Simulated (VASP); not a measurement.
# B4C (Pm-3m) in VASP: notebook, part 2 of 3

VASP 6.6.1.

## (3) Relaxation of cell and atoms, PBE

INCAR reads:

```
  PREC = Accurate
  ENCUT = 600
  EDIFF = 1E-7
  ISMEAR = 0
  SIGMA = 0.1
  LREAL = False
  LASPH = True
  NELM = 120
  ALGO = Normal
  ISIF = 3
  LWAVE = False
  LCHARG = False
  GGA = PE
  IBRION = 2
  NSW = 90
  EDIFFG = -0.04
  GGA_COMPAT = False
  NELMIN = 4
```

KPOINTS reads:

```
regular mesh
0
Gamma
  6 6 6
```

POSCAR reads:

```
B4C
1.0
    3.3899125700      0.0000000000      0.0000000000
    0.0000000000      3.3899125700      0.0000000000
    0.0000000000      0.0000000000      3.3899125700
B C
4 1
Direct
    0.0000000000      0.5000000000      0.5000000000
    0.5000000000      0.5000000000      0.0000000000
    0.5000000000      0.0000000000      0.5000000000
    0.0000000000      0.0000000000      0.0000000000
    0.5000000000      0.5000000000      0.5000000000
```

Potentials or basis: VASP PAW PBE potentials, release 64 (B, C).

Run with:

```sh
$ cat potpaw_PBE.64/B/POTCAR potpaw_PBE.64/C/POTCAR > POTCAR
$ mpirun -np 1 vasp_std > vasp.out
```

OUTCAR:

```text
PREC = Accurate
   ENCUT = 600
   EDIFF = 1E-7
   ISMEAR = 0
   LREAL = False
   LASPH = True
   NELM = 120
   ISIF = 3
   GGA = PE
   IBRION = 2
   NSW = 90
   EDIFFG = -0.04
   NELMIN = 4

 ion  position               nearest neighbor table
   1  0.000  0.500  0.500-   5 1.69   5 1.69
   2  0.500  0.500  0.000-   5 1.69   5 1.69
   3  0.500  0.000  0.500-   5 1.69   5 1.69
   4  0.000  0.000  0.000-
   5  0.500  0.500  0.500-   1 1.69   2 1.69   3 1.69   2 1.69   3 1.69   1 1.69

  LATTYP: Found a simple cubic cell.
 ALAT       =     3.3899125700

  Lattice vectors:

 A1 = (   3.3899125700,   0.0000000000,   0.0000000000)
 A2 = (   0.0000000000,   3.3899125700,   0.0000000000)
 A3 = (   0.0000000000,   0.0000000000,   3.3899125700)

Analysis of symmetry for initial positions (statically):
=====================================================================
 Subroutine PRICEL returns:
 Original cell was already a primitive cell.

 Routine SETGRP: Setting up the symmetry group for a
 simple cubic supercell.

 Subroutine GETGRP returns: Found 48 space group operations
 (whereof 48 operations were pure point group operations)
 out of a pool of 48 trial point group operations.

The static configuration has the point symmetry O_h .

Analysis of symmetry for dynamics (positions and initial velocities):
=====================================================================
 Subroutine PRICEL returns:
 Original cell was already a primitive cell.

 Routine SETGRP: Setting up the symmetry group for a
 simple cubic supercell.

 Subroutine GETGRP returns: Found 48 space group operations
 (whereof 48 operations were pure point group operations)
 out of a pool of 48 trial point group operations.

The dynamic configuration has the point symmetry O_h .

 Subroutine INISYM returns: Found 48 space group operations
 (whereof 48 operations are pure point group operations),
 and found     1 'primitive' translations

----------------------------------------------------------------------------------------

                                     Primitive cell

  volume of cell :      38.9552

  direct lattice vectors                    reciprocal lattice vectors
     3.389912570  0.000000000  0.000000000     0.294992859  0.000000000  0.000000000
     0.000000000  3.389912570  0.000000000     0.000000000  0.294992859  0.000000000
     0.000000000  0.000000000  3.389912570     0.000000000  0.000000000  0.294992859

  length of vectors
     3.389912570  3.389912570  3.389912570     0.294992859  0.294992859  0.294992859

  position of ions in fractional coordinates (direct lattice)
     0.000000000  0.500000000  0.500000000
     0.500000000  0.500000000  0.000000000
     0.500000000  0.000000000  0.500000000
     0.000000000  0.000000000  0.000000000
     0.500000000  0.500000000  0.500000000

  ion indices of the primitive-cell ions
   primitive index   ion index
                 1           1
                 2           2
                 3           3
                 4           4
                 5           5

----------------------------------------------------------------------------------------

 KPOINTS: regular mesh

Automatic generation of k-mesh.
 Grid dimensions read from file:
 generate k-points for:    6    6    6

 Generating k-lattice:

  Cartesian coordinates                     Fractional coordinates (reciprocal lattice)
     0.049165476  0.000000000  0.000000000     0.166666667  0.000000000  0.000000000
     0.000000000  0.049165476  0.000000000     0.000000000  0.166666667  0.000000000
     0.000000000  0.000000000  0.049165476     0.000000000  0.000000000  0.166666667

  Length of vectors
     0.049165476  0.049165476  0.049165476

  Shift w.r.t. Gamma in fractional coordinates (k-lattice)
     0.000000000  0.000000000  0.000000000

 Subroutine IBZKPT returns following result:
 ===========================================

 Found     20 irreducible k-points:

 Following reciprocal coordinates:
            Coordinates               Weight
  0.000000  0.000000  0.000000      1.000000
  0.166667  0.000000  0.000000      6.000000
  0.333333  0.000000  0.000000      6.000000
  0.500000  0.000000  0.000000      3.000000
  0.166667  0.166667  0.000000     12.000000
  0.333333  0.166667  0.000000     24.000000
[... 12 lines left out ...]
  0.500000  0.500000  0.333333      6.000000
  0.500000  0.500000  0.500000      1.000000
   k-points           NKPTS =     20   k-points in BZ     NKDIM =     20   number of bands    NBANDS=     12
   number of dos      NEDOS =    301   number of ions     NIONS =      5
   total plane-waves  NPLWV =  21952
   dimension x,y,z NGX =    28 NGY =   28 NGZ =   28
   dimension x,y,z NGXF=    56 NGYF=   56 NGZF=   56
   ions per type =               4   1
   NGX,Y,Z   is equivalent  to a cutoff of  13.73, 13.73, 13.73 a.u.
   NGXF,Y,Z  is equivalent  to a cutoff of  27.46, 27.46, 27.46 a.u.
 SYSTEM =  unknown system
   PREC   = accura    normal or accurate (medium, high low for compatibility)
   ISTART =      0    job   : 0-new  1-cont  2-samecut
   ICHARG =      2    charge: 1-file 2-atom 10-const
   ISPIN  =      1    spin polarized calculation?
   LNONCOLLINEAR =      F non collinear calculations
   LSORBIT =      F    spin-orbit coupling
   LASPH  =      T    aspherical Exc in radial PAW
   ENCUT  =  600.0 eV  44.10 Ry    6.64 a.u.   6.77  6.77  6.77*2*pi/ulx,y,z
   NELM   =    120;   NELMIN=  4; NELMDL= -5     # of ELM steps
   EDIFF  = 0.1E-06   stopping-criterion for ELM
   LREAL  =      F    real-space projection
   EDIFFG = -.4E-01   stopping-criterion for IOM
   NSW    =     90    number of steps for IOM
   IBRION =      2    ionic relax: 0-MD 1-quasi-New 2-CG
   NFREE  =      1    steps in history (QN), initial steepest desc. (CG)
   ISIF   =      3    stress and relaxation
   ISYM   =      2    0-nonsym 1-usesym 2-fastsym
   POTIM  = 0.5000    time-step for ionic-motion
   TEBEG  =    0.0;   TEEND  =   0.0 temperature during run
   PSTRESS=    0.0 pullay stress
   NELECT =      16.0000    total number of electrons
   NUPDOWN=      -1.0000    fix difference up-down
   EMIN   =  10.00;   EMAX   =-10.00  energy-range for DOS
   EFERMI =   0.00;   METHOD = LEGACY
   ISMEAR =     0;   SIGMA  =   0.10  broadening in eV -4-tet -1-fermi 0-gaus
   EFERMI_NEDOS =   21; number of points for ismear=-14 and -15
   IALGO  =     38    algorithm
   IMIX   =      4    mixing-type and parameters
     AMIX     =   0.40;   BMIX     =  1.00
     AMIX_MAG =   1.60;   BMIX_MAG =  1.00
  volume/ion in A,a.u.               =       7.79        52.58
  Fermi-wavevector in a.u.,A,eV,Ry     =   1.216913  2.299633 20.148570  1.480878
  Thomas-Fermi vector in A             =   2.352251
   LORBIT       =      0    0 simple, 1 ext, 2 COOP (PROOUT), +10 PAW based schemes
   GGA     = PE    functional components
   LHFCALC =     F    Hartree Fock is set to
   AEXX    =    0.0000 exact exchange contribution
   IVDW    =     0    specifies the selected vdW correction
   LEPSILON=     F    determine dielectric tensor
   LRPA    =     F    only Hartree local field effects (RPA)
 conjugate gradient relaxation of ions
 non-spin polarized calculation
 Gauss-broadening in eV      SIGMA  =   0.10
  energy-cutoff  :      600.00
  volume of cell :       38.96
 maximum number of plane-waves:      1328
 NGX is ok and might be reduce to    28
   NGX = 13   NGY = 13   NGZ = 13

--------------------------------------- Ionic step        1  -------------------------------------------

 number of electron      16.0000001 magnetization

 Free energy of the ion-electron system (eV)
  ---------------------------------------------------
  ext. energy  EPLUGINS =         0.00000000
  ---------------------------------------------------
  free energy    TOTEN  =       -25.64273797 eV

  energy without entropy =      -25.62297969  energy(sigma->0) =      -25.63285883

------------------------ aborting loop because EDIFF is reached ----------------------------------------

  FORCE on cell =-STRESS in cart. coord.  units (eV):
  Direction    XX          YY          ZZ          XY          YZ          ZX
  --------------------------------------------------------------------------------------
  -------------------------------------------------------------------------------------
  Total       -3.6503477     -3.6503477     -3.6503477      0.0000000      0.0000000      0.0000000
  in kB     -150.1340911   -150.1340911   -150.1340911      0.0000000      0.0000000      0.0000000
  external PRESSURE =    -150.1340911 kB  Pullay stress =       0.0000000 kB
[... 63 lines left out ...]
  energy  without entropy=      -25.8202465888  energy(sigma->0) =      -25.82876137

--------------------------------------- Ionic step        3  -------------------------------------------

 number of electron      15.9999999 magnetization

 Free energy of the ion-electron system (eV)
  ---------------------------------------------------
  ext. energy  EPLUGINS =         0.00000000
  ---------------------------------------------------
  free energy    TOTEN  =       -25.83781601 eV

  energy without entropy =      -25.82048362  energy(sigma->0) =      -25.82914981

 E-fermi :   8.1081     XC(G=0): -12.2272

 val. band max:        8.0822429717   @ k =   0.5000   0.1667   0.0000
 cond. band min:       8.1221956353   @ k =   0.3333   0.3333   0.1667
 fundamental gap:      0.0399526636
 Fermi energy:         8.1081085436

 k-point     1 :       0.0000    0.0000    0.0000
  band No.  band energies     occupation
      1     -10.6365      2.00000
      2      -1.3738      2.00000
      3      -1.3738      2.00000
      4      -1.3738      2.00000
      5       1.7395      2.00000
      6       5.7428      2.00000
      7       5.7428      2.00000
      8       8.5239      0.00000
      9       8.5239      0.00000
     10       8.5239      0.00000
     11      11.9311      0.00000
     12      11.9311      0.00000
[... 315 lines left out ...]
  FREE ENERGIE OF THE ION-ELECTRON SYSTEM (eV)
  ---------------------------------------------------
  free  energy   TOTEN  =       -25.8378160111 eV

  energy  without entropy=      -25.8204836186  energy(sigma->0) =      -25.82914981

 reached required accuracy - stopping structural energy minimisation
```

OSZICAR:

```text
N       E                     dE             d eps       ncg     rms          rms(c)
DAV:   1     0.379305595681E+02    0.37931E+02   -0.84995E+03   480   0.140E+03
DAV:   2    -0.234722670306E+02   -0.61403E+02   -0.57365E+02   624   0.215E+02
DAV:   3    -0.266306707896E+02   -0.31584E+01   -0.28963E+01   668   0.427E+01
[... 25 lines left out ...]
DAV:   2    -0.258378448973E+02    0.16473E-03   -0.40862E-04   588   0.168E-01    0.430E-02
DAV:   3    -0.258378224588E+02    0.22438E-04   -0.75827E-05   528   0.718E-02    0.174E-02
DAV:   4    -0.258378170727E+02    0.53862E-05   -0.50065E-06   596   0.200E-02    0.663E-03
DAV:   5    -0.258378160624E+02    0.10103E-05   -0.10861E-06   516   0.997E-03    0.126E-03
DAV:   6    -0.258378160111E+02    0.51239E-07   -0.16621E-08   288   0.125E-03
   3 F= -.25837816E+02 E0= -.25829150E+02  d E =-.195078E+00
```

CONTCAR:

```text
B4C
   1.00000000000000
     3.2759177106998187    0.0000000000000000    0.0000000000000000
     0.0000000000000000    3.2759177106998187    0.0000000000000000
     0.0000000000000000    0.0000000000000000    3.2759177106998187
  B               C
     4     1
Direct
     0.0000000000000000    0.5000000000000000    0.5000000000000000
     0.5000000000000000    0.5000000000000000    0.0000000000000000
     0.5000000000000000    0.0000000000000000    0.5000000000000000
     0.0000000000000000    0.0000000000000000    0.0000000000000000
     0.5000000000000000    0.5000000000000000    0.5000000000000000

  0.00000000E+00  0.00000000E+00  0.00000000E+00
  0.00000000E+00  0.00000000E+00  0.00000000E+00
  0.00000000E+00  0.00000000E+00  0.00000000E+00
  0.00000000E+00  0.00000000E+00  0.00000000E+00
  0.00000000E+00  0.00000000E+00  0.00000000E+00
```

Run time: 23 s. Hardware: 1 thread of Intel Xeon 8481C, shared host; peak memory 0.15 GiB.

What came out:

```
Free energy                           : -25.8378 eV
Relaxed volume                        : 7.03 Å³/atom
Relaxed cell                          : a = 3.276 Å, b = 3.276 Å, c = 3.276 Å, α = 90.00°, β = 90.00°, γ = 90.00°
Space group after relaxing (to 0.1 Å) : Pm-3m (No. 221)
Energy gained by relaxing             : 39.0 meV/atom
Ionic steps                           : 3
Pressure after relaxing               : 0.1 GPa
Band gap on the k mesh                : zero (bands 8 and 9 overlap by 1.90 eV)
```

Step by step:
```csv
step,energy change (eV),largest force (eV/Å),pressure (GPa),volume (Å³)
1,0.0000,0.0000,-15.01,38.96
2,-0.1945,0.0000,0.94,34.98
3,-0.1951,0.0000,0.06,35.16
```

Final structure:
```yaml
crystal:
  lattice:
    - [3.27592, 0.00000, 0.00000]
    - [0.00000, 3.27592, 0.00000]
    - [0.00000, 0.00000, 3.27592]
  atoms:
    - { symbol: B, position: [0.00000, 0.50000, 0.50000] }
    - { symbol: B, position: [0.50000, 0.50000, 0.00000] }
    - { symbol: B, position: [0.50000, 0.00000, 0.50000] }
    - { symbol: B, position: [0.00000, 0.00000, 0.00000] }
    - { symbol: C, position: [0.50000, 0.50000, 0.50000] }
```

Levels at points of the mesh, in eV from the Fermi level:
```
           k point  band 4  band 5  band 6  band 7  band 8  band 9  band 10  band 11  band 12
(0.00, 0.00, 0.00)   -9.48   -6.37   -2.37   -2.37    0.42    0.42     0.42     3.82     3.82
(0.50, 0.00, 0.00)   -8.45   -3.85   -2.86   -2.15   -2.15   -0.60     0.32     3.76     3.76
(0.50, 0.50, 0.00)   -9.17   -7.64   -0.46   -0.46   -0.43    0.25     0.25     1.71     2.86
(0.50, 0.50, 0.50)  -10.02   -7.31   -7.31   -7.31   -4.81    5.78     5.78     8.00     8.00
```

(Continued in part 3 of 3.)

The gap in the log of VASP goes by the Fermi energy; the results here count the filled bands.